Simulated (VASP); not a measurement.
# SBr: vacancies and antisites compared, part 9 of 23

Wanted: a map of the native defects of SBr, all in one supercell and at one level. The start is a cell from a database of measured crystal structures.

VASP 6.6.1, plane waves and PAW; the level of theory is named at each step.

So far. Step 8 (Relaxing the defect, 31 atoms, defect Br vacancy): The 1 first neighbours (S) lie 2.29 Å from the site in the perfect crystal and 2.26 Å on average after the relaxation (-1.3 %).

### Step 10. Going on with the relaxation, 31 atoms, charge -1, defect Br vacancy

Level of this step: PBEsol; plane waves and PAW (Br, S) (VASP).

The relaxation goes on from where it stopped.

This cell carries charge -1, set by NELECT and balanced by a uniform background.

File INCAR:

```
SYSTEM = S16Br15
PREC = Normal
ENCUT = 300
EDIFF = 1E-05
NELM = 120
ISMEAR = 0
SIGMA = 0.05
LREAL = Auto
ALGO = Fast
GGA = PS
NELECT = 202
LORBIT = 11
LWAVE = True
LCHARG = .FALSE.
NCORE = 8
IBRION = 1
NSW = 50
ISIF = 2
EDIFFG = -0.03
POTIM = 0.3
MAXMIX = 40
ISYM = 0
```

File POSCAR:

```
S16Br15
1.0
   13.7953304268      0.0000000000      0.0000000000
    0.0000000000      6.5588455060      4.9647445428
    0.0000000000     -6.5588455060      4.9647445428
Br S
15 16
Direct
    0.6740386990      0.2456769287      0.7830981914
    0.6641101370      0.7249074161      0.2813010853
    0.6628109581      0.7200925583      0.7778341534
    0.3232687096      0.2813169119      0.2383467477
    0.3379208214      0.2818736706      0.7520100277
    0.3350755483      0.8129087794      0.2425616101
    0.3390398514      0.7818628451      0.7194426505
    0.8266169486      0.4426561043      0.0117378992
    0.8302398360      0.4696409477      0.5245344966
    0.8325673980      0.9581959463      0.0230213085
    0.8385040407      0.9467806253      0.5042884140
    0.1694318484      0.0271791753      0.4588786350
    0.1615278111      0.0181268635      0.9557778490
    0.1639997018      0.5285395166      0.4632531147
    0.1617586316      0.5174185709      0.9551611327
    0.5483008068      0.3157585166      0.4372147043
    0.5418596242      0.3415114058      0.0159757886
    0.5544696974      0.8941925746      0.4625349904
    0.5470755336      0.8548638924      0.9633754266
    0.4698057600      0.4239539009      0.3005340521
    0.4535071299      0.4601393269      0.9031082192
    0.4682299466      0.0059415190      0.3417309598
    0.4562950250      0.9675798743      0.8511345490
    0.9516248264      0.0924225894      0.2012998818
    0.9517759755      0.0878169425      0.6914514014
    0.9484743991      0.5774990450      0.1956470963
    0.9520205875      0.5925274874      0.7069694936
    0.0422123763      0.2019823468      0.0853356526
    0.0443117168      0.2020860927      0.5833876777
    0.0396615175      0.6941272858      0.0867269915
    0.0435146865      0.7074234700      0.5998346492
```

File KPOINTS:

```
Automatic mesh
0
Gamma
1 2 2
0 0 0
```

Potentials, in the order of the species: Br and S (PBE family, release 64).

The run is started by

```sh
mpirun -np 8 vasp_std
```

Log:

```text
[... set-up lines as in an earlier step ...]
 entering main loop
       N       E                     dE             d eps       ncg     rms          rms(c)
DAV:   1     0.112796714216E+04    0.11280E+04   -0.62973E+04   968   0.914E+02
DAV:   2     0.843476533188E+01   -0.11195E+04   -0.10929E+04  1262   0.216E+02
DAV:   3    -0.958462140854E+02   -0.10428E+03   -0.10251E+03  1072   0.748E+01
DAV:   4    -0.985558998739E+02   -0.27097E+01   -0.26763E+01  1224   0.129E+01
DAV:   5    -0.986254795247E+02   -0.69580E-01   -0.69462E-01  1320   0.199E+00BRMIX: very serious problems
 the old and the new charge density differ
 old charge density:   201.00000 new  201.99997
    0.508E+01
RMM:   6    -0.965955795182E+02    0.20299E+01   -0.24391E+00   968   0.297E+00    0.303E+01
RMM:   7    -0.962003301232E+02    0.39525E+00   -0.24999E+00   968   0.351E+00    0.174E+00
RMM:   8    -0.961856734481E+02    0.14657E-01   -0.25873E-01   978   0.155E+00    0.800E-01
RMM:   9    -0.961795275049E+02    0.61459E-02   -0.71967E-02  1009   0.686E-01    0.259E-01
RMM:  10    -0.961811846599E+02   -0.16572E-02   -0.19541E-02  1197   0.274E-01    0.187E-01
RMM:  11    -0.961812873679E+02   -0.10271E-03   -0.19021E-03  1070   0.972E-02    0.795E-02
RMM:  12    -0.961813467781E+02   -0.59410E-04   -0.61761E-04  1160   0.472E-02    0.241E-02
RMM:  13    -0.961813497554E+02   -0.29774E-05   -0.12551E-04   971   0.228E-02    0.133E-02
RMM:  14    -0.961813533784E+02   -0.36230E-05   -0.30490E-05   618   0.108E-02
   1 F= -.96181353E+02 E0= -.96181353E+02  d E =-.961814E+02
 BRION: g(F)=  0.118E-02 g(S)=  0.000E+00
 bond charge predicted
       N       E                     dE             d eps       ncg     rms          rms(c)
DAV:   1    -0.961822457373E+02   -0.89598E-03   -0.42388E-02  1143   0.462E-01    0.139E-01
RMM:   2    -0.961824123200E+02   -0.16658E-03   -0.21944E-03   968   0.117E-01    0.355E-02
RMM:   3    -0.961824466728E+02   -0.34353E-04   -0.36280E-04  1038   0.503E-02    0.284E-02
RMM:   4    -0.961824461635E+02    0.50927E-06   -0.48626E-05   783   0.193E-02
   2 F= -.96182446E+02 E0= -.96182446E+02  d E =-.109279E-02
[...]
3 F= -.96184202E+02 E0= -.96184202E+02  d E =-.175575E-02
[...]
4 F= -.96186408E+02 E0= -.96186408E+02  d E =-.220614E-02
[...]
5 F= -.96188174E+02 E0= -.96188174E+02  d E =-.176561E-02
 BRION: g(F)=  0.338E-03 g(S)=  0.000E+00
 BRIONS problems: POTIM should be increased
 retain N=  1 mean eig= 9.39
 eig:   9.393
 bond charge predicted
       N       E                     dE             d eps       ncg     rms          rms(c)
DAV:   1    -0.961883662104E+02   -0.19909E-03   -0.21631E-01  1008   0.104E+00    0.208E-01
RMM:   2    -0.961892237021E+02   -0.85749E-03   -0.10237E-02   968   0.255E-01    0.373E-02
RMM:   3    -0.961894234109E+02   -0.19971E-03   -0.18224E-03  1037   0.107E-01    0.151E-02
RMM:   4    -0.961894506032E+02   -0.27192E-04   -0.29006E-04  1096   0.417E-02    0.176E-02
RMM:   5    -0.961894540770E+02   -0.34738E-05   -0.47260E-05   725   0.170E-02
   6 F= -.96189454E+02 E0= -.96189454E+02  d E =-.128042E-02
 BRION: g(F)=  0.249E-03 g(S)=  0.000E+00
 BRIONS problems: POTIM should be increased
 retain N=  1 mean eig=10.44
 eig:  10.436
 reached required accuracy - stopping structural energy minimisation
 writing wavefunctions
```

It took 18 s on 8 MPI ranks of Intel Xeon 6975P-C (Granite Rapids), shared host; peak memory 1.1 GiB; 2.4 min of CPU time.

From OUTCAR (step 10):

```text
NELECT = 202

 ion  position               nearest neighbor table
   1  0.674  0.246  0.783-  17 2.61
   2  0.664  0.725  0.281-  18 2.31
   3  0.663  0.720  0.778-  19 2.28
   4  0.323  0.281  0.238-  20 2.32
   5  0.338  0.282  0.752-  21 2.29
   6  0.335  0.813  0.243-  22 2.42
   7  0.339  0.782  0.719-  23 2.29
   8  0.827  0.443  0.012-  26 2.33
   9  0.830  0.470  0.525-  27 2.30
  10  0.833  0.958  0.023-  24 2.28
  11  0.839  0.947  0.504-  25 2.28
  12  0.169  0.027  0.459-  29 2.30
  13  0.162  0.018  0.956-  28 2.29
  14  0.164  0.529  0.463-  31 2.30
  15  0.162  0.517  0.955-  30 2.30
  16  0.548  0.316  0.437-  20 1.94  22 2.69
  17  0.542  0.342  0.016-  21 1.95  20 2.46   1 2.61
  18  0.554  0.894  0.463-  22 1.93   2 2.31
  19  0.547  0.855  0.963-  23 1.94   3 2.28
  20  0.470  0.424  0.301-  16 1.94   4 2.32  17 2.46
  21  0.454  0.460  0.903-  17 1.95   5 2.29
  22  0.468  0.006  0.342-  18 1.93   6 2.42  16 2.69
  23  0.456  0.968  0.851-  19 1.94   7 2.29
  24  0.952  0.092  0.201-  28 1.94  10 2.28
  25  0.952  0.088  0.691-  29 1.94  11 2.28
[...]
30  0.040  0.694  0.087-  26 1.94  15 2.30
  31  0.044  0.707  0.600-  27 1.93  14 2.30

 E-fermi :   1.7037

 k-point     1 :       0.0000    0.0000    0.0000
  band No.  band energies     occupation
    ...
     97       0.5969      2.00000
     98       0.6574      2.00000
     99       0.7457      2.00000
    100       0.8255      2.00000
    101       1.3504      2.00000
    102       2.5343      0.00000
    103       2.5909      0.00000
    104       2.6764      0.00000
    105       2.6818      0.00000
    106       2.8513      0.00000
    ...

  Total        6.7596693      5.7157556      6.2819414      0.0947597      0.2116538     -0.9352073
  in kB       12.0545117     10.1929014     11.2025800      0.1689849      0.3774421     -1.6677542
  external PRESSURE =      11.1499977 kB  Pullay stress =       0.0000000 kB

 POSITION                                       TOTAL-FORCE (eV/Angst)
 -----------------------------------------------------------------------------------
      9.30111     -3.53180      5.09405        -0.009130     -0.004943     -0.009137
      9.16344      2.92286      5.00113         0.009284      0.023952      0.009103
      9.15450     -0.37712      7.43205         0.013366      0.006453     -0.005798
      4.45351      0.27818      2.58346         0.011781     -0.017605      0.009207
      4.65773     -3.07806      5.13637        -0.000308     -0.000054      0.011800
      4.63473      3.75107      5.24768         0.004267      0.008453      0.002525
      4.67703      0.40528      7.45765         0.005098     -0.010004      0.008912
     11.40052      2.83274      2.25390        -0.011648      0.004744     -0.022248
     11.43579     -0.36019      4.94600        -0.024051      0.005618      0.013532
     11.48910      6.13641      4.86281         0.011518      0.004293     -0.007038
     11.57348      2.90364      7.19059         0.009689      0.001935     -0.014457
      2.32742     -2.83239      2.41153        -0.014884     -0.000409      0.004545
      2.21889     -6.15014      4.82634        -0.016369     -0.001002     -0.011951
      2.27303      0.42255      4.93140         0.017161     -0.004486      0.005606
      2.23424     -2.87638      7.31065         0.007612     -0.007009     -0.007632
      7.57368     -0.79534      3.74824         0.008238     -0.001819      0.020334
      7.47568      2.13800      1.77958        -0.013524     -0.005461      0.002464
      7.64967      2.82527      6.73694         0.004681     -0.006777      0.007409
      7.55700     -0.71379      9.02267         0.013494     -0.010418     -0.006281
      6.48322      0.80423      3.59577         0.004450      0.002078      0.007922
      6.24722     -2.90979      6.77904        -0.000765      0.001634      0.011469
      6.45775     -2.20940      1.73710         0.009788     -0.009221      0.021832
      6.29787      0.75495      9.03395         0.010046     -0.007929     -0.000396
     13.12757     -0.71398      1.46037        -0.005600      0.003407     -0.003458
[...]
-----------------------------------------------------------------------------------
    total drift:                               -0.008434      0.010574     -0.027799

  FREE ENERGIE OF THE ION-ELECTRON SYSTEM (eV)
  ---------------------------------------------------
  free  energy   TOTEN  =       -96.1894540770 eV

  energy  without entropy=      -96.1894540770  energy(sigma->0) =      -96.18945408

[... 6 parts as in an earlier step ...]

[... 6 further parts left out ...]
```

Relaxation path:

| step | energy less that of the first step (eV) | largest force (eV/Å) |
| --- | --- | --- |
| 1 | 0.0000 | 0.0625 |
| 2 | -0.0011 | 0.0539 |
| 3 | -0.0028 | 0.0503 |
| 4 | -0.0051 | 0.0427 |
| 5 | -0.0068 | 0.0365 |
| 6 | -0.0081 | 0.0282 |

The atoms that moved most (Å):

| atom | dx | dy | dz | length |
| --- | --- | --- | --- | --- |
| Br9 | -0.018 | 0.000 | 0.010 | 0.020 |
| Br6 | 0.012 | 0.010 | 0.008 | 0.018 |
| Br1 | 0.003 | -0.007 | -0.014 | 0.015 |
| Br11 | 0.006 | 0.001 | -0.014 | 0.015 |
| S21 | -0.009 | -0.004 | 0.011 | 0.015 |
| S30 | -0.004 | 0.004 | -0.013 | 0.015 |
| Br2 | 0.002 | 0.013 | 0.006 | 0.015 |
| Br14 | 0.011 | -0.006 | 0.007 | 0.014 |

The relaxed structure:

```cif
data_structure
_symmetry_space_group_name_H-M 'P 1'
_symmetry_Int_Tables_number 1
_cell_length_a 13.7953
_cell_length_b 8.2260
_cell_length_c 8.2260
_cell_angle_alpha 105.752
_cell_angle_beta 90.000
_cell_angle_gamma 90.000
_cell_volume 898.43
loop_
_atom_site_label
_atom_site_type_symbol
_atom_site_fract_x
_atom_site_fract_y
_atom_site_fract_z
_atom_site_occupancy
Br1 Br 0.67422 0.24378 0.78226 1
Br2 Br 0.66424 0.72648 0.28085 1
Br3 Br 0.66359 0.71973 0.77723 1
Br4 Br 0.32283 0.28139 0.23897 1
Br5 Br 0.33763 0.28264 0.75193 1
Br6 Br 0.33596 0.81445 0.24254 1
Br7 Br 0.33903 0.78196 0.72017 1
Br8 Br 0.82640 0.44294 0.01104 1
Br9 Br 0.82896 0.47065 0.52557 1
Br10 Br 0.83283 0.95753 0.02194 1
Br11 Br 0.83894 0.94552 0.50281 1
Br12 Br 0.16871 0.02694 0.45879 1
Br13 Br 0.16084 0.01722 0.95490 1
Br14 Br 0.16477 0.52885 0.46443 1
Br15 Br 0.16196 0.51698 0.95553 1
S16 S 0.54900 0.31685 0.43812 1
S17 S 0.54190 0.34221 0.01624 1
S18 S 0.55451 0.89386 0.46310 1
S19 S 0.54779 0.85426 0.96309 1
S20 S 0.46996 0.42344 0.30082 1
S21 S 0.45285 0.46090 0.90454 1
S22 S 0.46811 0.00651 0.34337 1
S23 S 0.45652 0.96736 0.85226 1
S24 S 0.95160 0.09265 0.20150 1
S25 S 0.95137 0.08822 0.69146 1
S26 S 0.94836 0.57661 0.19463 1
S27 S 0.95211 0.59216 0.70616 1
S28 S 0.04215 0.20220 0.08562 1
S29 S 0.04398 0.20253 0.58362 1
S30 S 0.03934 0.69313 0.08506 1
S31 S 0.04357 0.70705 0.59897 1
```

This step gave:

```
electronic cycles   : 38
electrons           : 202
free energy (TOTEN) : -96.1895 eV
Fermi energy        : 1.704 eV
```

The run ended after 6 ionic steps, 0.008 eV below its first step, once the forces on the free atoms met EDIFFG = -0.03.

The 1 first neighbours (S) lie 2.29 Å from the site in the perfect crystal and 2.09 Å on average after the relaxation (-8.6 %).

(Part 9 of 23 ends here.)

[Lines on the potential files, build, host, timing and source positions are cut from VASP's logs without a mark.]

[Logs are printed without paths, hosts, clocks, repeated set-up lines and the standing remarks that a program may print on its own settings, such as how far it seeks lower states.]

[Hosts, paths, dates, database ids (printed as entryN), source tags and the programs' standing remarks are cut or masked in the printed files.]

[In band tables of VASP the shares of atoms and orbitals are scaled to a sum of 1 inside the atoms' spheres.]

[Runs that stopped without an error message from VASP are left out.]
